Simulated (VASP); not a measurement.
# Relaxed cell of SnAs: a test of cutoff and mesh, part 2 of 2

How far does the relaxed cell of SnAs depend on cutoff and k mesh? The starting structure is a computed structure from the Materials Project.

VASP 6.6.1.

Results so far: reference 23.39 Å³ an atom; a cutoff of 240 eV 23.27 Å³ an atom; a 5×5×5 mesh 23.26 Å³ an atom.

### Step 5. Relaxation with a cutoff of 600 eV

Level of this step: PBEsol; plane waves and PAW (Sn_d, As) (VASP).

Against step 2 the input has ENCUT = 600.

Contents of INCAR:

```
SYSTEM = SnAs
PREC = Accurate
ENCUT = 600
EDIFF = 1E-06
NELM = 100
ISMEAR = 1
SIGMA = 0.1
LREAL = .FALSE.
ALGO = Normal
GGA = PS
NBANDS = 15
LORBIT = 11
LWAVE = .FALSE.
LCHARG = .FALSE.
KPAR = 2
IBRION = 2
NSW = 50
ISIF = 3
EDIFFG = -0.01
```

Contents of POSCAR:

```
SnAs
1.0
    0.0000000000      2.8768709376      2.8768709376
    2.8768709376      0.0000000000      2.8768709376
    2.8768709376      2.8768709376      0.0000000000
Sn As
1 1
Direct
    0.5000000000      0.5000000000      0.5000000000
    0.0000000000      0.0000000000      0.0000000000
```

Contents of KPOINTS:

```
Automatic mesh
0
Gamma
8 8 8
0 0 0
```

The projector-augmented-wave data sets are Sn_d and As (PBE family, release 64).

On the command line:

```console
$ mpirun -np 2 vasp_std
```

Log:

```text
[... set-up lines as in an earlier step ...]
 entering main loop
       N       E                     dE             d eps       ncg     rms          rms(c)
DAV:   1     0.108988436144E+03    0.10899E+03   -0.10578E+04   884   0.178E+03
DAV:   2    -0.699124285551E+00   -0.10969E+03   -0.10680E+03   926   0.371E+02
DAV:   3    -0.944118411647E+01   -0.87421E+01   -0.86410E+01  1115   0.861E+01
DAV:   4    -0.961396222796E+01   -0.17278E+00   -0.17276E+00   968   0.131E+01
[...]
DAV:  10    -0.950242432101E+01    0.42078E-06   -0.38333E-05  1045   0.456E-02    0.324E-02
DAV:  11    -0.950242149256E+01    0.28285E-05   -0.14228E-05  1339   0.389E-02    0.347E-03
DAV:  12    -0.950242134241E+01    0.15015E-06   -0.12650E-06   798   0.106E-02
   1 F= -.95024213E+01 E0= -.95020373E+01  d E =-.950242E+01
[...]
N       E                     dE             d eps       ncg     rms          rms(c)
DAV:   1    -0.961639339642E+01   -0.11397E+00   -0.23006E+00  1073   0.250E+01    0.184E+00
[...]
DAV:   6    -0.950485683532E+01    0.64272E-05   -0.15651E-05  1115   0.586E-02    0.602E-03
DAV:   7    -0.950485677134E+01    0.63978E-07   -0.12931E-06   648   0.117E-02
   2 F= -.95048568E+01 E0= -.95042782E+01  d E =-.243543E-02
 trial-energy change:   -0.002435  1 .order   -0.002556   -0.009737    0.004625
 step:   0.6668(harm=  0.6780)  dis= 0.00000  next Energy=    -9.505632 (dE=-0.321E-02)
[...]
N       E                     dE             d eps       ncg     rms          rms(c)
DAV:   1    -0.951796347034E+01   -0.13107E-01   -0.26433E-01  1066   0.886E+00    0.605E-01
DAV:   2    -0.950822125284E+01    0.97422E-02   -0.15588E-02  1080   0.229E+00    0.274E-01
DAV:   3    -0.950575039859E+01    0.24709E-02   -0.69236E-03  1111   0.140E+00    0.383E-02
DAV:   4    -0.950569007511E+01    0.60323E-04   -0.26620E-04   975   0.187E-01    0.193E-02
DAV:   5    -0.950565802016E+01    0.32055E-04   -0.19333E-05  1347   0.425E-02    0.512E-03
DAV:   6    -0.950565586271E+01    0.21575E-05   -0.36453E-06   947   0.321E-02    0.194E-03
DAV:   7    -0.950565565774E+01    0.20496E-06   -0.19490E-07   505   0.538E-03
   3 F= -.95056557E+01 E0= -.95051249E+01  d E =-.323432E-02
[...]
reached required accuracy - stopping structural energy minimisation
```

The job ended after 39 s (2 MPI ranks of AMD EPYC 7R43, shared host; peak memory 0.38 GiB; 75 s of CPU time).

OUTCAR, selected parts (step 5):

```text
  Total        0.0012394      0.0012394      0.0012394     -0.0000000     -0.0000000      0.0000000
  in kB        0.0424464      0.0424464      0.0424464     -0.0000000     -0.0000000      0.0000000
  external PRESSURE =       0.0424464 kB  Pullay stress =       0.0000000 kB

 POSITION                                       TOTAL-FORCE (eV/Angst)
 -----------------------------------------------------------------------------------
      2.85990      2.85990      2.85990         0.000000      0.000000     -0.000000
      0.00000      0.00000      0.00000        -0.000000     -0.000000      0.000000
 -----------------------------------------------------------------------------------
    total drift:                                0.000000      0.000000      0.000000

  FREE ENERGIE OF THE ION-ELECTRON SYSTEM (eV)
  ---------------------------------------------------
  free  energy   TOTEN  =        -9.5056556577 eV

  energy  without entropy=       -9.5040632567  energy(sigma->0) =       -9.50512486

[... 2 parts as in an earlier step ...]

[... 2 further parts left out ...]
[key lines of the parts left out:]
E-fermi :   6.8208
```

With a cutoff of 600 eV the cell ends at 23.391 Å³ an atom, +0.00 % from the reference.

### Step 6. Relaxation with a 12×12×12 mesh

Against step 2 the input has a 12×12×12 mesh.

INCAR: that of step 5 with these lines changed.

```diff
@@ -2,3 +2,3 @@
 PREC = Accurate
-ENCUT = 600
+ENCUT = 450
 EDIFF = 1E-06
```

POSCAR is that of step 5.

Contents of KPOINTS:

```
Automatic mesh
0
Gamma
12 12 12
0 0 0
```

On the command line:

```console
$ mpirun -np 2 vasp_std
```

Log:

```text
[... set-up lines as in an earlier step ...]
 entering main loop
       N       E                     dE             d eps       ncg     rms          rms(c)
DAV:   1     0.102780229514E+03    0.10278E+03   -0.90366E+03  2216   0.147E+03
DAV:   2    -0.182695826804E+01   -0.10461E+03   -0.10189E+03  2349   0.344E+02
DAV:   3    -0.949479998319E+01   -0.76678E+01   -0.76143E+01  2769   0.807E+01
DAV:   4    -0.965268405770E+01   -0.15788E+00   -0.15786E+00  2440   0.129E+01
[...]
DAV:  10    -0.954642733370E+01   -0.17199E-06   -0.27757E-05  2540   0.373E-02    0.319E-02
DAV:  11    -0.954642529312E+01    0.20406E-05   -0.86265E-06  3255   0.300E-02    0.501E-03
DAV:  12    -0.954642493448E+01    0.35865E-06   -0.88090E-07  1512   0.988E-03
   1 F= -.95464249E+01 E0= -.95464065E+01  d E =-.954642E+01
[...]
N       E                     dE             d eps       ncg     rms          rms(c)
DAV:   1    -0.969954712474E+01   -0.15312E+00   -0.30881E+00  2713   0.288E+01    0.213E+00
[...]
DAV:   6    -0.954942314631E+01    0.72896E-05   -0.17735E-05  2839   0.603E-02    0.726E-03
DAV:   7    -0.954942304971E+01    0.96591E-07   -0.24835E-06  2321   0.144E-02
   2 F= -.95494230E+01 E0= -.95493732E+01  d E =-.299812E-02
 trial-energy change:   -0.002998  1 .order   -0.003096   -0.013106    0.006914
 step:   0.6480(harm=  0.6547)  dis= 0.00000  next Energy=    -9.550644 (dE=-0.422E-02)
[...]
N       E                     dE             d eps       ncg     rms          rms(c)
DAV:   1    -0.956914829486E+01   -0.19725E-01   -0.39837E-01  2706   0.109E+01    0.741E-01
DAV:   2    -0.955453739408E+01    0.14611E-01   -0.23477E-02  2685   0.279E+00    0.336E-01
DAV:   3    -0.955083903417E+01    0.36984E-02   -0.10333E-02  2724   0.171E+00    0.464E-02
DAV:   4    -0.955074543457E+01    0.93600E-04   -0.41427E-04  2482   0.230E-01    0.230E-02
DAV:   5    -0.955070110595E+01    0.44329E-04   -0.27785E-05  3359   0.501E-02    0.639E-03
DAV:   6    -0.955069810492E+01    0.30010E-05   -0.58507E-06  2622   0.410E-02    0.241E-03
DAV:   7    -0.955069784326E+01    0.26166E-06   -0.30026E-07  1248   0.567E-03
   3 F= -.95506978E+01 E0= -.95506766E+01  d E =-.427291E-02
[...]
reached required accuracy - stopping structural energy minimisation
```

The job ended after 40 s (2 MPI ranks; peak memory 0.32 GiB; 79 s of CPU time).

OUTCAR, selected parts (step 6):

```text
  Total        0.0019932      0.0019932      0.0019932     -0.0000000      0.0000000     -0.0000000
  in kB        0.0684158      0.0684158      0.0684158     -0.0000000      0.0000000     -0.0000000
  external PRESSURE =       0.0684158 kB  Pullay stress =       0.0000000 kB

 POSITION                                       TOTAL-FORCE (eV/Angst)
 -----------------------------------------------------------------------------------
      2.85774      2.85774      2.85774         0.000000      0.000000      0.000000
      0.00000      0.00000      0.00000        -0.000000     -0.000000     -0.000000
 -----------------------------------------------------------------------------------
    total drift:                                0.000000      0.000000      0.000000

  FREE ENERGIE OF THE ION-ELECTRON SYSTEM (eV)
  ---------------------------------------------------
  free  energy   TOTEN  =        -9.5506978433 eV

  energy  without entropy=       -9.5506341168  energy(sigma->0) =       -9.55067660

[... 1 part as in an earlier step ...]

[... 3 further parts left out ...]
[key lines of the parts left out:]
E-fermi :   6.9977
```

With a 12×12×12 mesh the cell ends at 23.338 Å³ an atom, -0.22 % from the reference.

### Step 7. The runs compared

| run | volume (Å³/atom) | change (%) | pressure left (GPa) | core minutes |
| --- | --- | --- | --- | --- |
| reference | 23.39 | - | 0.0 | 0.633 |
| a cutoff of 240 eV | 23.273 | -0.5 | -0.01 | 0.367 |
| a 5×5×5 mesh | 23.264 | -0.54 | 0.0 | 0.287 |
| a cutoff of 600 eV | 23.391 | 0.0 | 0.0 | 1.3 |
| a 12×12×12 mesh | 23.338 | -0.22 | 0.01 | 1.33 |

Core minutes are wall time times ranks, summed over the relaxations behind a row (those for a bulk modulus apart), on shared hosts.

### Step 8. Summary of results

```
volume of the reference                          : 23.39 Å³/atom
volume against the reference, a cutoff of 240 eV : -0.50 %
volume against the reference, a 5×5×5 mesh       : -0.54 %
volume against the reference, a cutoff of 600 eV : +0.00 %
volume against the reference, a 12×12×12 mesh    : -0.22 %
```

What this shows: The volume moves most with a 5×5×5 mesh: -0.54 % against the reference (450 eV, 8×8×8 mesh). On finer settings it changes by +0.00 % with a cutoff of 600 eV and -0.22 % with a 12×12×12 mesh. A cell that shrinks at the lower cutoff is the usual mark of Pulay stress, the error that a plane-wave basis makes when it is kept while the volume changes. Further runs on this material are not shown.

[Lines on the potential files, build, host, timing and source positions are cut from VASP's logs without a mark.]

[Logs are printed without paths, hosts, clocks, repeated set-up lines and the standing remarks that a program may print on its own settings, such as how far it seeks lower states.]

[Hosts, paths, dates, database ids (printed as entryN), source tags and the programs' standing remarks are cut or masked in the printed files.]
